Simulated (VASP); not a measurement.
# NaLiICl (P4/mmm) in VASP: further runs

The runs below take NaLiICl through single point, with PBEsol.

All numbers are computed with VASP 6.6.1; they aren't measurements. Logs are shortened: lines on timing, memory, paths and dates and some standing lists are left out, and cuts for length are marked.

### 1 The cell of the first run

Symmetry: P4/mmm, No. 123, tetragonal system. The conventional cell has a = 4.255 Å, b = 4.255 Å, c = 6.464 Å, α = 90.00°, β = 90.00°, γ = 90.00°. Na (site symmetry 4/mmm) has 4 Cl at 3.01 Å and 2 I at 3.23 Å within 4.0 Å. Within 4.0 Å of Li (site symmetry 4/mmm) lie 4 I at 3.01 Å and 2 Cl at 3.23 Å. Within 4.0 Å of I (site symmetry 4/mmm) lie 4 Li at 3.01 Å and 2 Na at 3.23 Å. Cl (site symmetry 4/mmm) has 4 Na at 3.01 Å and 2 Li at 3.23 Å within 4.0 Å.

### 2 Single point, PBEsol (strain +0.040 along x and y, +0.040 along z)

INCAR reads:

```
ALGO = Normal
EDIFF = 1E-6
ENCUT = 520
GGA = PS
ISIF = 2
ISMEAR = 0
LASPH = T
LCHARG = T
LELF = T
LREAL = F
LVHAR = T
LWAVE = F
NBANDS = 20
NELM = 100
PREC = Accurate
SIGMA = 0.05
```

KPOINTS reads:

```
k-points
0
Gamma
  6 6 4
```

POSCAR reads:

```
NaLiICl
1.0
    4.2553014400      0.0000000000      0.0000000000
    0.0000000000      4.2553014400      0.0000000000
    0.0000000000      0.0000000000      6.4639577600
Na Li I Cl
1 1 1 1
Direct
    0.5000000000      0.5000000000      0.5000000000
    0.0000000000      0.0000000000      0.0000000000
    0.5000000000      0.5000000000      0.0000000000
    0.0000000000      0.0000000000      0.5000000000
```

Potentials or basis: VASP PAW PBE potentials, release 64 (Na_pv, Li_sv, I, Cl).

Run with:

```bash
$ cat potpaw_PBE.64/Na_pv/POTCAR potpaw_PBE.64/Li_sv/POTCAR potpaw_PBE.64/I/POTCAR potpaw_PBE.64/Cl/POTCAR > POTCAR
$ mpirun -np 1 vasp_std > vasp.out
```

OUTCAR:

```text
EDIFF = 1E-6
   ENCUT = 520
   GGA = PS
   ISIF = 2
   ISMEAR = 0
   LASPH = T
   LREAL = F
   NELM = 100
   PREC = Accurate

 ion  position               nearest neighbor table
   1  0.500  0.500  0.500-
   2  0.000  0.000  0.000-   3 3.01   3 3.01   3 3.01   3 3.01
   3  0.500  0.500  0.000-   2 3.01   2 3.01   2 3.01   2 3.01
   4  0.000  0.000  0.500-

  LATTYP: Found a simple tetragonal cell.
 ALAT       =     4.2553014400
 C/A-ratio  =     1.5190363952

  Lattice vectors:

 A1 = (   4.2553014400,   0.0000000000,   0.0000000000)
 A2 = (   0.0000000000,   4.2553014400,   0.0000000000)
 A3 = (   0.0000000000,   0.0000000000,   6.4639577600)

Analysis of symmetry for initial positions (statically):
=====================================================================
 Subroutine PRICEL returns:
 Original cell was already a primitive cell.

 Routine SETGRP: Setting up the symmetry group for a
 simple tetragonal supercell.

 Subroutine GETGRP returns: Found 16 space group operations
 (whereof 16 operations were pure point group operations)
 out of a pool of 16 trial point group operations.

The static configuration has the point symmetry D_4h.

Analysis of symmetry for dynamics (positions and initial velocities):
=====================================================================
 Subroutine PRICEL returns:
 Original cell was already a primitive cell.

 Routine SETGRP: Setting up the symmetry group for a
 simple tetragonal supercell.

 Subroutine GETGRP returns: Found 16 space group operations
 (whereof 16 operations were pure point group operations)
 out of a pool of 16 trial point group operations.

The dynamic configuration has the point symmetry D_4h.

 Subroutine INISYM returns: Found 16 space group operations
 (whereof 16 operations are pure point group operations),
 and found     1 'primitive' translations

----------------------------------------------------------------------------------------

                                     Primitive cell

  volume of cell :     117.0467

  direct lattice vectors                    reciprocal lattice vectors
     4.255301440  0.000000000  0.000000000     0.235000978  0.000000000  0.000000000
     0.000000000  4.255301440  0.000000000     0.000000000  0.235000978  0.000000000
     0.000000000  0.000000000  6.463957760     0.000000000  0.000000000  0.154703981

  length of vectors
     4.255301440  4.255301440  6.463957760     0.235000978  0.235000978  0.154703981

  position of ions in fractional coordinates (direct lattice)
     0.500000000  0.500000000  0.500000000
     0.000000000  0.000000000  0.000000000
     0.500000000  0.500000000  0.000000000
     0.000000000  0.000000000  0.500000000

  ion indices of the primitive-cell ions
   primitive index   ion index
                 1           1
                 2           2
                 3           3
                 4           4

----------------------------------------------------------------------------------------

 KPOINTS: k-points

Automatic generation of k-mesh.
 Grid dimensions read from file:
 generate k-points for:    6    6    4

 Generating k-lattice:

  Cartesian coordinates                     Fractional coordinates (reciprocal lattice)
     0.039166830  0.000000000  0.000000000     0.166666667  0.000000000  0.000000000
     0.000000000  0.039166830  0.000000000     0.000000000  0.166666667  0.000000000
     0.000000000  0.000000000  0.038675995     0.000000000  0.000000000  0.250000000

  Length of vectors
     0.039166830  0.039166830  0.038675995

  Shift w.r.t. Gamma in fractional coordinates (k-lattice)
     0.000000000  0.000000000  0.000000000

 Subroutine IBZKPT returns following result:
 ===========================================

 Found     30 irreducible k-points:

 Following reciprocal coordinates:
            Coordinates               Weight
  0.000000  0.000000  0.000000      1.000000
  0.166667  0.000000  0.000000      4.000000
  0.333333  0.000000  0.000000      4.000000
  0.500000  0.000000  0.000000      2.000000
  0.166667  0.166667  0.000000      4.000000
  0.333333  0.166667  0.000000      8.000000
[... 16 lines left out ...]
  0.333333  0.000000  0.500000      4.000000
  0.500000  0.000000  0.500000      2.000000
 [... further k-points ...]
   k-points           NKPTS =     30   k-points in BZ     NKDIM =     30   number of bands    NBANDS=     20
   number of dos      NEDOS =    301   number of ions     NIONS =      4
   total plane-waves  NPLWV =  49152
   dimension x,y,z NGX =    32 NGY =   32 NGZ =   48
   dimension x,y,z NGXF=    64 NGYF=   64 NGZF=   96
   ions per type =               1   1   1   1
   NGX,Y,Z   is equivalent  to a cutoff of  12.50, 12.50, 12.35 a.u.
   NGXF,Y,Z  is equivalent  to a cutoff of  25.00, 25.00, 24.69 a.u.
 SYSTEM =  unknown system
   PREC   = accura    normal or accurate (medium, high low for compatibility)
   ISTART =      0    job   : 0-new  1-cont  2-samecut
   ICHARG =      2    charge: 1-file 2-atom 10-const
   ISPIN  =      1    spin polarized calculation?
   LNONCOLLINEAR =      F non collinear calculations
   LSORBIT =      F    spin-orbit coupling
   LASPH  =      T    aspherical Exc in radial PAW
   ENCUT  =  520.0 eV  38.22 Ry    6.18 a.u.   7.91  7.91 12.02*2*pi/ulx,y,z
   NELM   =    100;   NELMIN=  2; NELMDL= -5     # of ELM steps
   EDIFF  = 0.1E-05   stopping-criterion for ELM
   LREAL  =      F    real-space projection
   EDIFFG = 0.1E-04   stopping-criterion for IOM
   NSW    =      0    number of steps for IOM
   IBRION =     -1    ionic relax: 0-MD 1-quasi-New 2-CG
   NFREE  =      0    steps in history (QN), initial steepest desc. (CG)
   ISIF   =      2    stress and relaxation
   ISYM   =      2    0-nonsym 1-usesym 2-fastsym
   POTIM  = 0.5000    time-step for ionic-motion
   TEBEG  =    0.0;   TEEND  =   0.0 temperature during run
   PSTRESS=    0.0 pullay stress
   NELECT =      24.0000    total number of electrons
   NUPDOWN=      -1.0000    fix difference up-down
   EMIN   =  10.00;   EMAX   =-10.00  energy-range for DOS
   EFERMI =   0.00;   METHOD = LEGACY
   ISMEAR =     0;   SIGMA  =   0.05  broadening in eV -4-tet -1-fermi 0-gaus
   EFERMI_NEDOS =   21; number of points for ismear=-14 and -15
   IALGO  =     38    algorithm
   IMIX   =      4    mixing-type and parameters
     AMIX     =   0.40;   BMIX     =  1.00
     AMIX_MAG =   1.60;   BMIX_MAG =  1.00
  volume/ion in A,a.u.               =      29.26       197.47
  Fermi-wavevector in a.u.,A,eV,Ry     =   0.965366  1.824278 12.679709  0.931932
  Thomas-Fermi vector in A             =   2.095077
   LORBIT       =      0    0 simple, 1 ext, 2 COOP (PROOUT), +10 PAW based schemes
   GGA     = PS    functional components
   LHFCALC =     F    Hartree Fock is set to
   AEXX    =    0.0000 exact exchange contribution
   IVDW    =     0    specifies the selected vdW correction
   LEPSILON=     F    determine dielectric tensor
   LRPA    =     F    only Hartree local field effects (RPA)
 non-spin polarized calculation
 Gauss-broadening in eV      SIGMA  =   0.05
  energy-cutoff  :      520.00
  volume of cell :      117.05
 maximum number of plane-waves:      3176
 NGX is ok and might be reduce to    32
   NGX = 15   NGY = 15   NGZ = 25

 number of electron      23.9999971 magnetization

 Free energy of the ion-electron system (eV)
  ---------------------------------------------------
  ext. energy  EPLUGINS =         0.00000000
  ---------------------------------------------------
  free energy    TOTEN  =       -12.78789820 eV

  energy without entropy =      -12.78789820  energy(sigma->0) =      -12.78789820

 E-fermi :   0.2368     XC(G=0):  -7.6235

 val. band max:       -0.1105636562   @ k =   0.5000   0.0000   0.5000
 cond. band min:       3.6664911824   @ k =   0.0000   0.0000   0.0000
 fundamental gap:      3.7770548386
 Fermi energy:         0.2368107809

 k-point     1 :       0.0000    0.0000    0.0000
  band No.  band energies     occupation
      1     -44.7984      2.00000
      2     -21.9417      2.00000
      3     -21.9037      2.00000
      4     -21.9037      2.00000
      5     -12.7586      2.00000
      6     -11.1322      2.00000
[... 12 lines left out ...]
     19       9.1726      0.00000
     20      10.1513      0.00000

 k-point     2 :       0.1667    0.0000    0.0000
  band No.  band energies     occupation
      1     -44.7983      2.00000
      2     -21.9416      2.00000
      3     -21.9052      2.00000
      4     -21.9035      2.00000
      5     -12.7384      2.00000
      6     -11.0935      2.00000
[... 12 lines left out ...]
     19       9.0960      0.00000
     20       9.3764      0.00000

 k-point     3 :       0.3333    0.0000    0.0000
  band No.  band energies     occupation
      1     -44.7983      2.00000
      2     -21.9414      2.00000
      3     -21.9084      2.00000
      4     -21.9031      2.00000
      5     -12.6974      2.00000
      6     -11.0129      2.00000
[... 12 lines left out ...]
     19       8.8351      0.00000
     20       9.9671      0.00000

 k-point     4 :       0.5000    0.0000    0.0000
  band No.  band energies     occupation
      1     -44.7983      2.00000
      2     -21.9412      2.00000
      3     -21.9099      2.00000
      4     -21.9030      2.00000
      5     -12.6766      2.00000
      6     -10.9709      2.00000
[... 429 lines left out ...]
 k-point    23 :       0.3333    0.0000    0.5000
  band No.  band energies     occupation
      1     -44.7983      2.00000
      2     -21.9416      2.00000
      3     -21.9084      2.00000
      4     -21.9031      2.00000
      5     -12.6951      2.00000
      6     -11.0088      2.00000
[... 12 lines left out ...]
     19       8.5948      0.00000
     20       9.3385      0.00000

 k-point    24 :       0.5000    0.0000    0.5000
  band No.  band energies     occupation
      1     -44.7983      2.00000
      2     -21.9415      2.00000
      3     -21.9099      2.00000
      4     -21.9030      2.00000
      5     -12.6764      2.00000
      6     -10.9617      2.00000
[... 12 lines left out ...]
     19       8.8632      0.00000
     20       9.1759      0.00000

 [... further k-points ...]

------------------------ aborting loop because EDIFF is reached ----------------------------------------

  FORCE on cell =-STRESS in cart. coord.  units (eV):
  Direction    XX          YY          ZZ          XY          YZ          ZX
  --------------------------------------------------------------------------------------
  -------------------------------------------------------------------------------------
  Total       -2.0584878     -2.0584878     -1.6328932      0.0000000      0.0000000      0.0000000
  in kB      -28.1773210    -28.1773210    -22.3516299      0.0000000      0.0000000      0.0000000
  external PRESSURE =     -26.2354240 kB  Pullay stress =       0.0000000 kB

 VOLUME and BASIS-vectors are now :
 -----------------------------------------------------------------------------
  energy-cutoff  :      520.00
  volume of cell :      117.05
      direct lattice vectors                 reciprocal lattice vectors
     4.255301440  0.000000000  0.000000000     0.235000978  0.000000000  0.000000000
     0.000000000  4.255301440  0.000000000     0.000000000  0.235000978  0.000000000
     0.000000000  0.000000000  6.463957760     0.000000000  0.000000000  0.154703981

 POSITION                                       TOTAL-FORCE (eV/Angst)
 -----------------------------------------------------------------------------------
      2.12765      2.12765      3.23198         0.000000      0.000000      0.000000
      0.00000      0.00000      0.00000         0.000000      0.000000      0.000000
      2.12765      2.12765      0.00000         0.000000      0.000000      0.000000
      0.00000      0.00000      3.23198         0.000000      0.000000      0.000000
 -----------------------------------------------------------------------------------
    total drift:                                0.000000     -0.000000     -0.000000

  FREE ENERGIE OF THE ION-ELECTRON SYSTEM (eV)
  ---------------------------------------------------
  free  energy   TOTEN  =       -12.7878982019 eV

  energy  without entropy=      -12.7878982019  energy(sigma->0) =      -12.78789820
```

It took 39 s on 1 thread of Intel Xeon Platinum 8175M at 2.50GHz (Skylake/Cascade Lake), shared host; peak memory 0.25 GiB.

Results:

```yaml
Free_energy: -12.7879 eV
Band_gap_on_the_k_mesh: 3.78 eV (least direct gap 3.98 eV)
```

Levels at points of the mesh, in eV from the valence-band top:
```tsv
k point	band 9	band 10	band 11	band 12	band 13	band 14	band 15	band 16
(0.00, 0.00, 0.00)	-0.86	-0.22	-0.22	-0.21	3.78	5.25	6.38	8.46
(0.50, 0.00, 0.00)	-1.10	-0.91	-0.68	0.00	5.66	6.35	6.85	6.94
(0.50, 0.50, 0.00)	-1.10	-1.10	-0.93	-0.60	4.63	5.88	6.37	6.37
(0.00, 0.00, 0.50)	-0.73	-0.73	-0.37	-0.37	5.14	5.72	6.69	7.49
(0.50, 0.00, 0.50)	-0.67	-0.61	-0.43	0.00	4.81	5.34	6.79	7.46
(0.50, 0.50, 0.50)	-1.40	-1.40	-0.95	-0.75	5.31	7.09	7.21	7.21
```

Caveat: the cell differs from its parent crystal (strain +0.040 along x and y, +0.040 along z); the cutoff is under 1.25 times the usual one of these potentials, so pressure, stress and relaxed cells hold a basis-set (Pulay) error; the PAW data sets were made with another functional, which shifts forces and pressure a little; spin-orbit coupling is left out, which moves the levels of the heavy elements. A k mesh can miss the band edges.

### 3 Single point, PBEsol (strain +0.080 along x and y, +0.000 along z)

INCAR reads:

```
SYSTEM = NaLiICl
  ALGO = Normal
  EDIFF = 1E-6
  ENCUT = 520
  GGA = PS
  ISIF = 2
  ISMEAR = 0
  LASPH = .TRUE.
  LCHARG = .FALSE.
  LREAL = .FALSE.
  LWAVE = .FALSE.
  NBANDS = 20
  NELM = 100
  PREC = Accurate
  SIGMA = 0.05
```

KPOINTS reads:

```
k-points
0
G
  6 6 4
  0 0 0
```

POSCAR reads:

```
NaLiICl
1.0
    4.4189668800      0.0000000000      0.0000000000
    0.0000000000      4.4189668800      0.0000000000
    0.0000000000      0.0000000000      6.2153440000
Na Li I Cl
1 1 1 1
Direct
    0.5000000000      0.5000000000      0.5000000000
    0.0000000000      0.0000000000      0.0000000000
    0.5000000000      0.5000000000      0.0000000000
    0.0000000000      0.0000000000      0.5000000000
```

Potentials or basis: VASP PAW PBE potentials, release 64 (Na_pv, Li_sv, I, Cl).

Run with:

```bash
$ cat potpaw_PBE.64/Na_pv/POTCAR potpaw_PBE.64/Li_sv/POTCAR potpaw_PBE.64/I/POTCAR potpaw_PBE.64/Cl/POTCAR > POTCAR
$ mpirun -np 1 vasp_std > vasp.out
```

Run time: 46 s. Hardware: 1 thread of Intel Xeon Platinum 8175M at 2.50GHz (Skylake/Cascade Lake), shared host; peak memory 0.28 GiB.

Results (log left out):

```
Free energy            : -12.6763 eV
Band gap on the k mesh : 3.77 eV (least direct gap 3.86 eV)
```

Levels at points of the mesh, in eV from the valence-band top:
| k point | band 8 | band 9 | band 10 | band 11 | band 12 | band 13 | band 14 | band 15 | band 16 | band 17 |
| --- | --- | --- | --- | --- | --- | --- | --- | --- | --- | --- |
| (0.00, 0.00, 0.00) | -0.78 | -0.78 | -0.14 | -0.09 | -0.09 | 3.77 | 5.24 | 6.40 | 8.73 | 9.15 |
| (0.50, 0.00, 0.00) | -1.32 | -1.01 | -0.81 | -0.57 | -0.01 | 5.65 | 6.77 | 6.77 | 6.93 | 7.00 |
| (0.50, 0.50, 0.00) | -1.84 | -0.88 | -0.76 | -0.76 | -0.57 | 4.71 | 5.88 | 6.56 | 6.56 | 9.12 |
| (0.00, 0.00, 0.50) | -1.06 | -0.61 | -0.61 | -0.30 | -0.30 | 5.14 | 5.84 | 6.80 | 7.62 | 8.07 |
| (0.50, 0.00, 0.50) | -1.82 | -0.56 | -0.42 | -0.27 | 0.00 | 5.00 | 5.31 | 6.75 | 7.94 | 8.47 |
| (0.50, 0.50, 0.50) | -1.55 | -1.16 | -1.16 | -0.91 | -0.77 | 5.53 | 7.26 | 7.26 | 7.27 | 7.64 |

Caveat: the cell differs from its parent crystal (strain +0.080 along x and y, +0.000 along z); the cutoff is under 1.25 times the usual one of these potentials, so pressure, stress and relaxed cells hold a basis-set (Pulay) error; the PAW data sets were made with another functional, which shifts forces and pressure a little; spin-orbit coupling is left out, which moves the levels of the heavy elements. A k mesh can miss the band edges.

### 4 Single point, PBEsol (strain +0.040 along x and y, +0.080 along z)

INCAR reads:

```
SYSTEM = NaLiICl
PREC = Accurate
ENCUT = 520
EDIFF = 1E-6
ISMEAR = 0
SIGMA = 0.05
LREAL = .False.
LASPH = .True.
NELM = 80
ALGO = Normal
ISIF = 2
LWAVE = .False.
LCHARG = .False.
GGA = PS
NBANDS = 20
```

KPOINTS reads:

```
Automatic mesh
0
Gamma
  6 6 4
  0 0 0
```

POSCAR reads:

```
NaLiICl
1.0
    4.2553014400      0.0000000000      0.0000000000
    0.0000000000      4.2553014400      0.0000000000
    0.0000000000      0.0000000000      6.7125715200
Na Li I Cl
1 1 1 1
Direct
    0.5000000000      0.5000000000      0.5000000000
    0.0000000000      0.0000000000      0.0000000000
    0.5000000000      0.5000000000      0.0000000000
    0.0000000000      0.0000000000      0.5000000000
```

Run with:

```bash
$ cat potpaw_PBE.64/Na_pv/POTCAR potpaw_PBE.64/Li_sv/POTCAR potpaw_PBE.64/I/POTCAR potpaw_PBE.64/Cl/POTCAR > POTCAR
$ mpirun -np 1 vasp_std > vasp.out
```

It took 41 s on 1 thread of Intel Xeon Platinum 8175M at 2.50GHz (Skylake/Cascade Lake), shared host; peak memory 0.26 GiB.

It converged, with:

* Free energy: -12.7218 eV
* Band gap on the k mesh: 3.67 eV (least direct gap 3.90 eV)

Levels at points of the mesh, in eV from the valence-band top:
```tsv
k point	band 9	band 10	band 11	band 12	band 13	band 14	band 15	band 16
(0.00, 0.00, 0.00)	-0.80	-0.25	-0.25	-0.22	3.67	5.20	6.44	8.14
(0.50, 0.00, 0.00)	-1.00	-0.87	-0.64	0.00	5.60	6.12	6.74	6.81
(0.50, 0.50, 0.00)	-1.14	-1.14	-0.84	-0.56	4.58	5.83	6.37	6.37
(0.00, 0.00, 0.50)	-0.70	-0.70	-0.37	-0.37	4.97	5.48	6.68	7.40
(0.50, 0.00, 0.50)	-0.64	-0.62	-0.46	0.00	4.77	5.32	6.79	7.22
(0.50, 0.50, 0.50)	-1.36	-1.36	-0.86	-0.66	5.14	6.99	7.14	7.14
```

Caveat: the cell differs from its parent crystal (strain +0.040 along x and y, +0.080 along z); the cutoff is under 1.25 times the usual one of these potentials, so pressure, stress and relaxed cells hold a basis-set (Pulay) error; the PAW data sets were made with another functional, which shifts forces and pressure a little; spin-orbit coupling is left out, which moves the levels of the heavy elements. A k mesh can miss the band edges.

(Continued in part 2 of 2.)
